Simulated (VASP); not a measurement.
## A VASP study of Ba2CuP2O8 (PBEsol): structure first, properties next

What structure and properties does PBEsol give Ba2CuP2O8, and how near are they to the measured ones? The steps: full relaxation (PBEsol), second relaxation, density, ELF and potential (PBEsol), bands along the symmetry lines (PBEsol), density of states (PBEsol), volume scan with PBEsol and fit for PBEsol. The start is a computed cell from the Materials Project.

Program: VASP 6.6.1. Level of theory: PBEsol, no spin polarisation; plane waves and PAW (Ba_sv, Cu, P, O). Results are calculated unless marked as measured.

**What experiment says.**

“Study of one-dimensional nature of (Sr,Ba)2Cu(PO4)2 and BaCuP2O7 via 31P NMR” (2004, arxiv:cond-mat/0408530) reports for Ba2Cu(PO4)2, monoclinic, by powder X-ray diffraction (solid-state reaction polycrystal): lattice constant a 12.138 ± 0.002 Å; lattice constant b (b, chain direction) 5.123 ± 0.001 Å; lattice constant c 6.868 ± 0.001 Å.

## Step 1: The starting structure

Before any relaxation, the start is as follows. It takes space group C2/m (No. 12, monoclinic). Conventional cell: a = 12.235 Å, b = 5.143 Å, c = 6.916 Å, α = 90.00°, β = 105.70°, γ = 90.00°. Nearest to Ba lie 9 O at 2.64 to 3.01 Å. Cu has 4 O at 1.94 Å nearest. Nearest to P lie 4 O at 1.51 to 1.56 Å. O has 1 P at 1.56 Å and 1 Cu at 1.94 Å and 2 Ba at 2.88 to 2.93 Å nearest. Nearest to O lie 1 P at 1.54 Å and 3 Ba at 2.78 to 3.01 Å. Nearest to O lie 1 P at 1.51 Å and 2 Ba at 2.64 to 2.74 Å. Farther neighbours and most contacts between anions are not listed.

## Step 2: Full relaxation (PBEsol)

Properties are meant for the cell that this level of theory prefers, so cell and atoms are relaxed first (ISIF = 3) until forces and stress are small; EDIFFG sets the threshold. PBEsol restores the gradient expansion of exchange and is tuned for the cells of solids.

The input, INCAR:

```
SYSTEM = Ba2CuP2O8
PREC = Accurate
ENCUT = 520
EDIFF = 1E-06
NELM = 100
ISMEAR = 0
SIGMA = 0.05
LREAL = .FALSE.
ALGO = Normal
GGA = PS
NBANDS = 57
LASPH = .TRUE.
LORBIT = 11
LWAVE = .FALSE.
LCHARG = .FALSE.
KPAR = 4
NCORE = 2
IBRION = 2
NSW = 60
ISIF = 3
EDIFFG = -0.01
```

The input, POSCAR:

```
Ba2CuP2O8
1.0
    6.1174097331     -2.5716895800      0.0000000000
    6.1174097331      2.5716895800      0.0000000000
   -1.8716624189      0.0000000000      6.6578749769
Ba Cu P O
2 1 2 8
Direct
    0.8264120300      0.8264120300      0.7848470100
    0.1735879700      0.1735879700      0.2151529900
    0.5000000000      0.5000000000      0.5000000000
    0.8672678600      0.8672678600      0.2986110000
    0.1327321400      0.1327321400      0.7013890000
    0.8775571000      0.3648369700      0.5631354200
    0.6351630300      0.1224429000      0.4368645800
    0.1224429000      0.6351630300      0.4368645800
    0.3648369700      0.8775571000      0.5631354200
    0.7457155000      0.7457155000      0.1594623700
    0.0468586300      0.0468586300      0.8229368000
    0.9531413700      0.9531413700      0.1770632000
    0.2542845000      0.2542845000      0.8405376300
```

The input, KPOINTS:

```
Automatic mesh
0
Gamma
4 4 3
0 0 0
```

The projector-augmented-wave data sets are Ba_sv, Cu, P and O (PBE family, release 64).

The run is started by

```bash
> mpirun -np 8 vasp_std
```

Log:

```text
[banner, memory and clock lines left out]
running    8 mpi-ranks, on    1 nodes
 distrk:  each k-point on    2 cores,    4 groups
 distr:  one band on    2 cores,    1 groups

 POSCAR found type information on POSCAR BaCuP O
 POSCAR found :  4 types and      13 ions
|                                                                             |
|               ----> ADVICE to this user running VASP <----                  |
|                                                                             |
|     You enforced a specific xc type in the INCAR file but a different       |
|     [... a line on the potential file left out ...]
|     I HOPE YOU KNOW WHAT YOU ARE DOING!                                     |
|                                                                             |

 LDA part: xc-table for (Slater+PW92), standard interpolation
 POSCAR, INCAR and KPOINTS ok, starting setup
 FFT: planning ... GRIDC
 FFT: planning ... GRID_SOFT
 FFT: planning ... GRID
 WAVECAR not read
 entering main loop
       N       E                     dE             d eps       ncg     rms          rms(c)
DAV:   1     0.956655534618E+03    0.95666E+03   -0.41280E+04  1938   0.154E+03
DAV:   2     0.173631546949E+02   -0.93929E+03   -0.87876E+03  2319   0.399E+02
DAV:   3    -0.102145131342E+03   -0.11951E+03   -0.11753E+03  2511   0.162E+02
DAV:   4    -0.107946794794E+03   -0.58017E+01   -0.57677E+01  3004   0.355E+01
DAV:   5    -0.108142593892E+03   -0.19580E+00   -0.19553E+00  2820   0.517E+00    0.357E+01
DAV:   6    -0.973643898899E+02    0.10778E+02   -0.11859E+02  2796   0.792E+01    0.218E+01
DAV:   7    -0.940196159894E+02    0.33448E+01   -0.21817E+01  2692   0.111E+02    0.969E+00
DAV:   8    -0.938623765658E+02    0.15724E+00   -0.46307E+00  3204   0.202E+01    0.333E+00
DAV:   9    -0.938758015313E+02   -0.13425E-01   -0.44071E-01  2484   0.277E+00    0.917E-01
DAV:  10    -0.938924307866E+02   -0.16629E-01   -0.33347E-02  2860   0.113E+00    0.400E-01
DAV:  11    -0.938983895366E+02   -0.59588E-02   -0.35121E-03  2636   0.376E-01    0.194E-01
DAV:  12    -0.939014786601E+02   -0.30891E-02   -0.22096E-03  2292   0.208E-01    0.630E-02
DAV:  13    -0.939022956897E+02   -0.81703E-03   -0.74242E-04  2444   0.174E-01    0.284E-02
DAV:  14    -0.939023676374E+02   -0.71948E-04   -0.80876E-05  2772   0.825E-02    0.212E-02
DAV:  15    -0.939024039285E+02   -0.36291E-04   -0.52964E-05  2468   0.561E-02    0.109E-02
DAV:  16    -0.939024041658E+02   -0.23732E-06   -0.17071E-05  2860   0.629E-02    0.532E-03
DAV:  17    -0.939024047721E+02   -0.60636E-06   -0.43635E-06  2188   0.252E-02
   1 F= -.93902405E+02 E0= -.93897014E+02  d E =-.939024E+02
 curvature:   0.00 expect dE= 0.000E+00 dE for cont linesearch  0.000E+00
 trial: gam= 0.00000 g(F)=  0.151E+00 g(S)=  0.166E-01 ort = 0.000E+00 (trialstep = 0.100E+01)
 search vector abs. value=  0.168E+00
 bond charge predicted
       N       E                     dE             d eps       ncg     rms          rms(c)
DAV:   1    -0.938071788284E+02    0.95225E-01   -0.41354E+01  2370   0.347E+01    0.566E+00
DAV:   2    -0.938810788327E+02   -0.73900E-01   -0.17095E+00  2836   0.211E+01    0.173E+00
DAV:   3    -0.938447032646E+02    0.36376E-01   -0.37651E-01  2820   0.126E+01    0.115E+00
DAV:   4    -0.938286028599E+02    0.16100E-01   -0.86729E-02  2980   0.630E+00    0.409E-01
DAV:   5    -0.938284724424E+02    0.13042E-03   -0.14871E-02  2852   0.651E-01    0.271E-01
DAV:   6    -0.938284371538E+02    0.35289E-04   -0.92159E-04  3092   0.230E-01    0.943E-02
DAV:   7    -0.938284179557E+02    0.19198E-04   -0.27530E-04  2668   0.727E-02    0.337E-02
DAV:   8    -0.938284183874E+02   -0.43165E-06   -0.29983E-05  2804   0.401E-02    0.103E-02
DAV:   9    -0.938284174701E+02    0.91733E-06   -0.63298E-06  2404   0.129E-02
   2 F= -.93828417E+02 E0= -.93823165E+02  d E =0.739873E-01
[... from here on, the cycles between the ionic steps are left out ...]
   3 F= -.93930343E+02 E0= -.93924995E+02  d E =-.279382E-01
   4 F= -.93938380E+02 E0= -.93933088E+02  d E =-.803741E-02
   5 F= -.93938456E+02 E0= -.93933170E+02  d E =-.811300E-02
   6 F= -.93940156E+02 E0= -.93934873E+02  d E =-.170009E-02
   7 F= -.93941017E+02 E0= -.93935734E+02  d E =-.256130E-02
   8 F= -.93942205E+02 E0= -.93936944E+02  d E =-.118784E-02
   9 F= -.93942923E+02 E0= -.93937697E+02  d E =-.190531E-02
  10 F= -.93943547E+02 E0= -.93938346E+02  d E =-.624525E-03
  11 F= -.93943660E+02 E0= -.93938476E+02  d E =-.737643E-03
  12 F= -.93943744E+02 E0= -.93938562E+02  d E =-.834435E-04
  13 F= -.93943883E+02 E0= -.93938711E+02  d E =-.222752E-03
  14 F= -.93943892E+02 E0= -.93938724E+02  d E =-.231387E-03
  15 F= -.93943937E+02 E0= -.93938768E+02  d E =-.450101E-04
  16 F= -.93943951E+02 E0= -.93938783E+02  d E =-.594708E-04
  17 F= -.93943974E+02 E0= -.93938805E+02  d E =-.228007E-04
  18 F= -.93944026E+02 E0= -.93938861E+02  d E =-.746369E-04
  19 F= -.93944064E+02 E0= -.93938905E+02  d E =-.113043E-03
  20 F= -.93944117E+02 E0= -.93938962E+02  d E =-.526152E-04
  21 F= -.93944130E+02 E0= -.93938979E+02  d E =-.663422E-04
  22 F= -.93944132E+02 E0= -.93938980E+02  d E =-.673843E-04
  23 F= -.93944147E+02 E0= -.93938996E+02  d E =-.152498E-04
  24 F= -.93944164E+02 E0= -.93939011E+02  d E =-.322576E-04
  25 F= -.93944173E+02 E0= -.93939021E+02  d E =-.916870E-05
  26 F= -.93944194E+02 E0= -.93939041E+02  d E =-.301599E-04
  27 F= -.93944203E+02 E0= -.93939053E+02  d E =-.388841E-04
  28 F= -.93944204E+02 E0= -.93939054E+02  d E =-.405042E-04
 curvature:  -1.17 expect dE=-0.499E-04 dE for cont linesearch -0.211E-05
 ZBRENT: bisectioning
 opt :   0.4017  next Energy=   -93.944212 (dE=-0.484E-04)
 bond charge predicted
       N       E                     dE             d eps       ncg     rms          rms(c)
DAV:   1    -0.939442012477E+02    0.33995E-05   -0.35114E-03  1941   0.280E-01    0.221E-02
DAV:   2    -0.939442043138E+02   -0.30661E-05   -0.10510E-04  2676   0.665E-02    0.903E-03
DAV:   3    -0.939442028156E+02    0.14982E-05   -0.48358E-06  2435   0.377E-02    0.574E-03
DAV:   4    -0.939442024087E+02    0.40695E-06   -0.30835E-06  1902   0.344E-02
  29 F= -.93944202E+02 E0= -.93939052E+02  d E =-.386370E-04
 curvature:  -4.38 expect dE=-0.796E-04 dE for cont linesearch -0.516E-05
 trial: gam=-0.00261 g(F)=  0.164E-04 g(S)=  0.178E-05 ort = 0.286E-04 (trialstep = 0.130E+00)
 search vector abs. value=  0.180E-04
 reached required accuracy - stopping structural energy minimisation
```

Wall time 8.2 min (8 MPI ranks of Intel Xeon 6975P-C (Granite Rapids), shared host); peak memory 2.7 GiB; 64 min of CPU time.

The logs omit lines about the potential files and the build; timing stands in the text.

From OUTCAR (step 2):

```text
ion  position               nearest neighbor table
   1  0.826  0.826  0.785-  11 2.64  12 2.74  13 2.78  13 2.78   6 2.88   9 2.88   8 2.93   7 2.93
                            10 3.01   5 3.44   5 3.44   4 3.45   4 3.53   2 4.48   2 4.65   2 4.65
   2  0.174  0.174  0.215-  12 2.64  11 2.74  10 2.78  10 2.78   7 2.88   8 2.88   6 2.93   9 2.93
                            13 3.01   4 3.44   4 3.44   5 3.45   5 3.53   1 4.48   1 4.65   1 4.65
   3  0.500  0.500  0.500-   6 1.94   7 1.94   8 1.94   9 1.94
   4  0.867  0.867  0.299-  12 1.51  10 1.54   7 1.56   8 1.56   2 3.44   2 3.44   1 3.45   1 3.53

  LATTYP: Found a base centered monoclinic cell.
 ALAT       =    12.2348194662
 B/A-ratio  =     0.4203886436
 C/A-ratio  =     0.5652681673
 COS(beta)  =    -0.2706296810

 Subroutine GETGRP returns: Found  4 space group operations
 (whereof  4 operations were pure point group operations)

The static configuration has the point symmetry C_2h.

 Found     17 irreducible k-points:

   k-points           NKPTS =     17   k-points in BZ     NKDIM =     17   number of bands    NBANDS=     57

   dimension x,y,z NGX =    50 NGY =   50 NGZ =   54
   dimension x,y,z NGXF=   100 NGYF=  100 NGZF=  108

   ENCUT  =  520.0 eV  38.22 Ry    6.18 a.u.  12.34 12.34 12.86*2*pi/ulx,y,z

   NELECT =      89.0000    total number of electrons

 k-points in reciprocal lattice and weights: Automatic mesh
   0.00000000  0.00000000  0.00000000       0.021
   0.25000000  0.00000000  0.00000000       0.083
   0.50000000  0.00000000  0.00000000       0.042
   0.25000000  0.25000000  0.00000000       0.042
   0.50000000  0.25000000  0.00000000       0.083
  -0.25000000  0.25000000  0.00000000       0.042
   0.50000000  0.50000000  0.00000000       0.021
   0.00000000  0.00000000  0.33333333       0.042
   0.25000000  0.00000000  0.33333333       0.083
[...]
-0.25000000  0.50000000  0.33333333       0.083
  -0.25000000 -0.25000000  0.33333333       0.042

 average (electrostatic) potential at core
       1 -35.6765       2 -35.6765       3 -68.6357       4 -87.5036       5 -87.5036
       6 -73.0612       7 -73.0612       8 -73.0612       9 -73.0612      10 -72.3848
      11 -72.3628      12 -72.3628      13 -72.3848

 E-fermi :   2.1142

 k-point     1 :       0.0000    0.0000    0.0000
  band No.  band energies     occupation
    ...
     40       0.2975      2.00000
     41       0.3845      2.00000
     42       0.3878      2.00000
     43       0.5388      2.00000
     44       0.9013      2.00000
     45       2.3448      0.00000
     46       5.4459      0.00000
     47       6.8496      0.00000
     48       7.7308      0.00000
     49       8.2805      0.00000
    ...

 k-point     2 :       0.2500    0.0000    0.0000
  band No.  band energies     occupation
    ...
     41       0.2970      2.00000
     42       0.5821      2.00000
     43       0.6805      2.00000
     44       0.8320      2.00000
     45       2.0943      1.42558
     46       6.2331      0.00000
     47       7.2111      0.00000
     48       7.6683      0.00000
     49       7.8830      0.00000
     50       7.9981      0.00000
    ...

 k-point     3 :       0.5000    0.0000    0.0000
  band No.  band energies     occupation
    ...
     41       0.3772      2.00000
     42       0.4314      2.00000
     43       0.6250      2.00000
     44       0.9573      2.00000
     45       1.8532      2.00000
     46       6.9712      0.00000
     47       7.2822      0.00000
     48       7.6246      0.00000
     49       7.7477      0.00000
     50       8.0497      0.00000
    ...

  Total        0.0102822      0.0072025      0.0147097      0.0000000      0.0000000     -0.0072350
  in kB        0.0795343      0.0557124      0.1137810      0.0000000      0.0000000     -0.0559633
  external PRESSURE =       0.0830092 kB  Pullay stress =       0.0000000 kB

  energy-cutoff  :      520.00
  volume of cell :      207.13
      direct lattice vectors                 reciprocal lattice vectors
     6.086013418 -2.568874550  0.006238128     0.082132002 -0.194637765  0.023008894
     6.086013418  2.568874550  0.006238128     0.082132002  0.194637765  0.023008894
    -1.855223662  0.000000000  6.622362441    -0.000154733  0.000000000  0.150960166

 POSITION                                       TOTAL-FORCE (eV/Angst)
 -----------------------------------------------------------------------------------
      8.59525      0.00000      5.21124         0.002087      0.000000      0.003152
      1.72155      0.00000      1.42360        -0.002087      0.000000     -0.003152
      5.15840      0.00000      3.31742        -0.000000      0.000000      0.000000
     10.00299      0.00000      1.98679        -0.000524      0.000000     -0.001774
      0.31382     -0.00000      4.64805         0.000524      0.000000      0.001774
      6.53137     -1.31365      3.71552         0.000140      0.005568     -0.001817
      3.78543     -1.31365      2.91932        -0.000140      0.005568      0.001817
      3.78543      1.31365      2.91932        -0.000140     -0.005568      0.001817
      6.53137      1.31365      3.71552         0.000140     -0.005568     -0.001817
      8.77424      0.00000      1.04349         0.006027      0.000000      0.004015
     -0.97439      0.00000      5.45920        -0.005568      0.000000      0.000557
     11.29119      0.00000      1.17564         0.005568      0.000000     -0.000557
      1.54256      0.00000      5.59134        -0.006027      0.000000     -0.004015
 -----------------------------------------------------------------------------------
    total drift:                               -0.000000     -0.000000      0.000000

  FREE ENERGIE OF THE ION-ELECTRON SYSTEM (eV)
  ---------------------------------------------------
  free  energy   TOTEN  =       -93.9442024087 eV

  energy  without entropy=      -93.9339023767  energy(sigma->0) =      -93.93905239

 reached required accuracy - stopping structural energy minimisation

 total charge
# of ion       s       p       d       tot
------------------------------------------
    1        1.994   5.630   0.248   7.872
    2        1.994   5.630   0.248   7.872
    3        0.358   0.367   9.130   9.855
    4        0.920   1.515   0.000   2.434
    5        0.920   1.515   0.000   2.434
    6        1.560   3.545   0.000   5.105
    7        1.560   3.545   0.000   5.105
    8        1.560   3.545   0.000   5.105
    9        1.560   3.545   0.000   5.105
   10        1.565   3.543   0.000   5.108
   11        1.567   3.569   0.000   5.136
   12        1.567   3.569   0.000   5.136
   13        1.565   3.543   0.000   5.108
--------------------------------------------------
tot         18.689  43.060   9.626  71.376

[... 3 further parts left out ...]
```

CONTCAR:

```
Ba2CuP2O8
   1.00000000000000
     6.0860134182504897   -2.5688745497884100    0.0062381281565971
     6.0860134182504897    2.5688745497884100    0.0062381281565971
    -1.8552236619832083    0.0000000000000000    6.6223624411700150
  Ba              Cu              P               O
     2     1     2     8
Direct
     0.8258499713029277    0.8258499713029277    0.7853591776859943
     0.1741500286970724    0.1741500286970724    0.2146408223140058
     0.5000000000000000    0.5000000000000000    0.5000000000000000
     0.8672792377628973    0.8672792377628973    0.2983787913168690
     0.1327207622371026    0.1327207622371026    0.7016212086831313
     0.8776098225871377    0.3662394118212717    0.5598846416699865
     0.6337605881787284    0.1223901774128621    0.4401153583300135
     0.1223901774128621    0.6337605881787284    0.4401153583300135
     0.3662394118212717    0.8776098225871377    0.5598846416699865
     0.7446555570673490    0.7446555570673490    0.1561683970909696
     0.0455819312013344    0.0455819312013344    0.8242725013733192
     0.9544180687986654    0.9544180687986654    0.1757274986266807
     0.2553444429326512    0.2553444429326512    0.8438316029090301
```

This run has no spin polarisation, although Cu can carry a moment. Its electron count is odd, so without a moment it is a metal by construction. The k-mesh is coarse for a metal. Harder data sets than Ba_sv exist (the GW ones), and pressures, volumes and forces can shift noticeably with them. The PAW data sets were made with PBE, which is usual practice but a small mismatch for other functionals. Oxides and halides of Cu are often magnetic insulators, and a metal at this level, without U or exact exchange, may be an artefact. The run keeps the 4 symmetry operations of its start, so it cannot find a distortion of lower symmetry.

(Part 1 of 6 ends here.)

[Lines on the potential files, build, host, timing and source positions are cut from VASP's logs without a mark.]

[Logs are printed without paths, hosts, clocks, repeated set-up lines and the standing remarks that a program may print on its own settings, such as how far it seeks lower states.]

[Hosts, paths, dates, database ids (printed as entryN), source tags and the programs' standing remarks are cut or masked in the printed files.]

[A measured line is paired with the nearest computed mode of its activity, which favours agreement.]

[In band tables of VASP the shares of atoms and orbitals are scaled to a sum of 1 inside the atoms' spheres.]
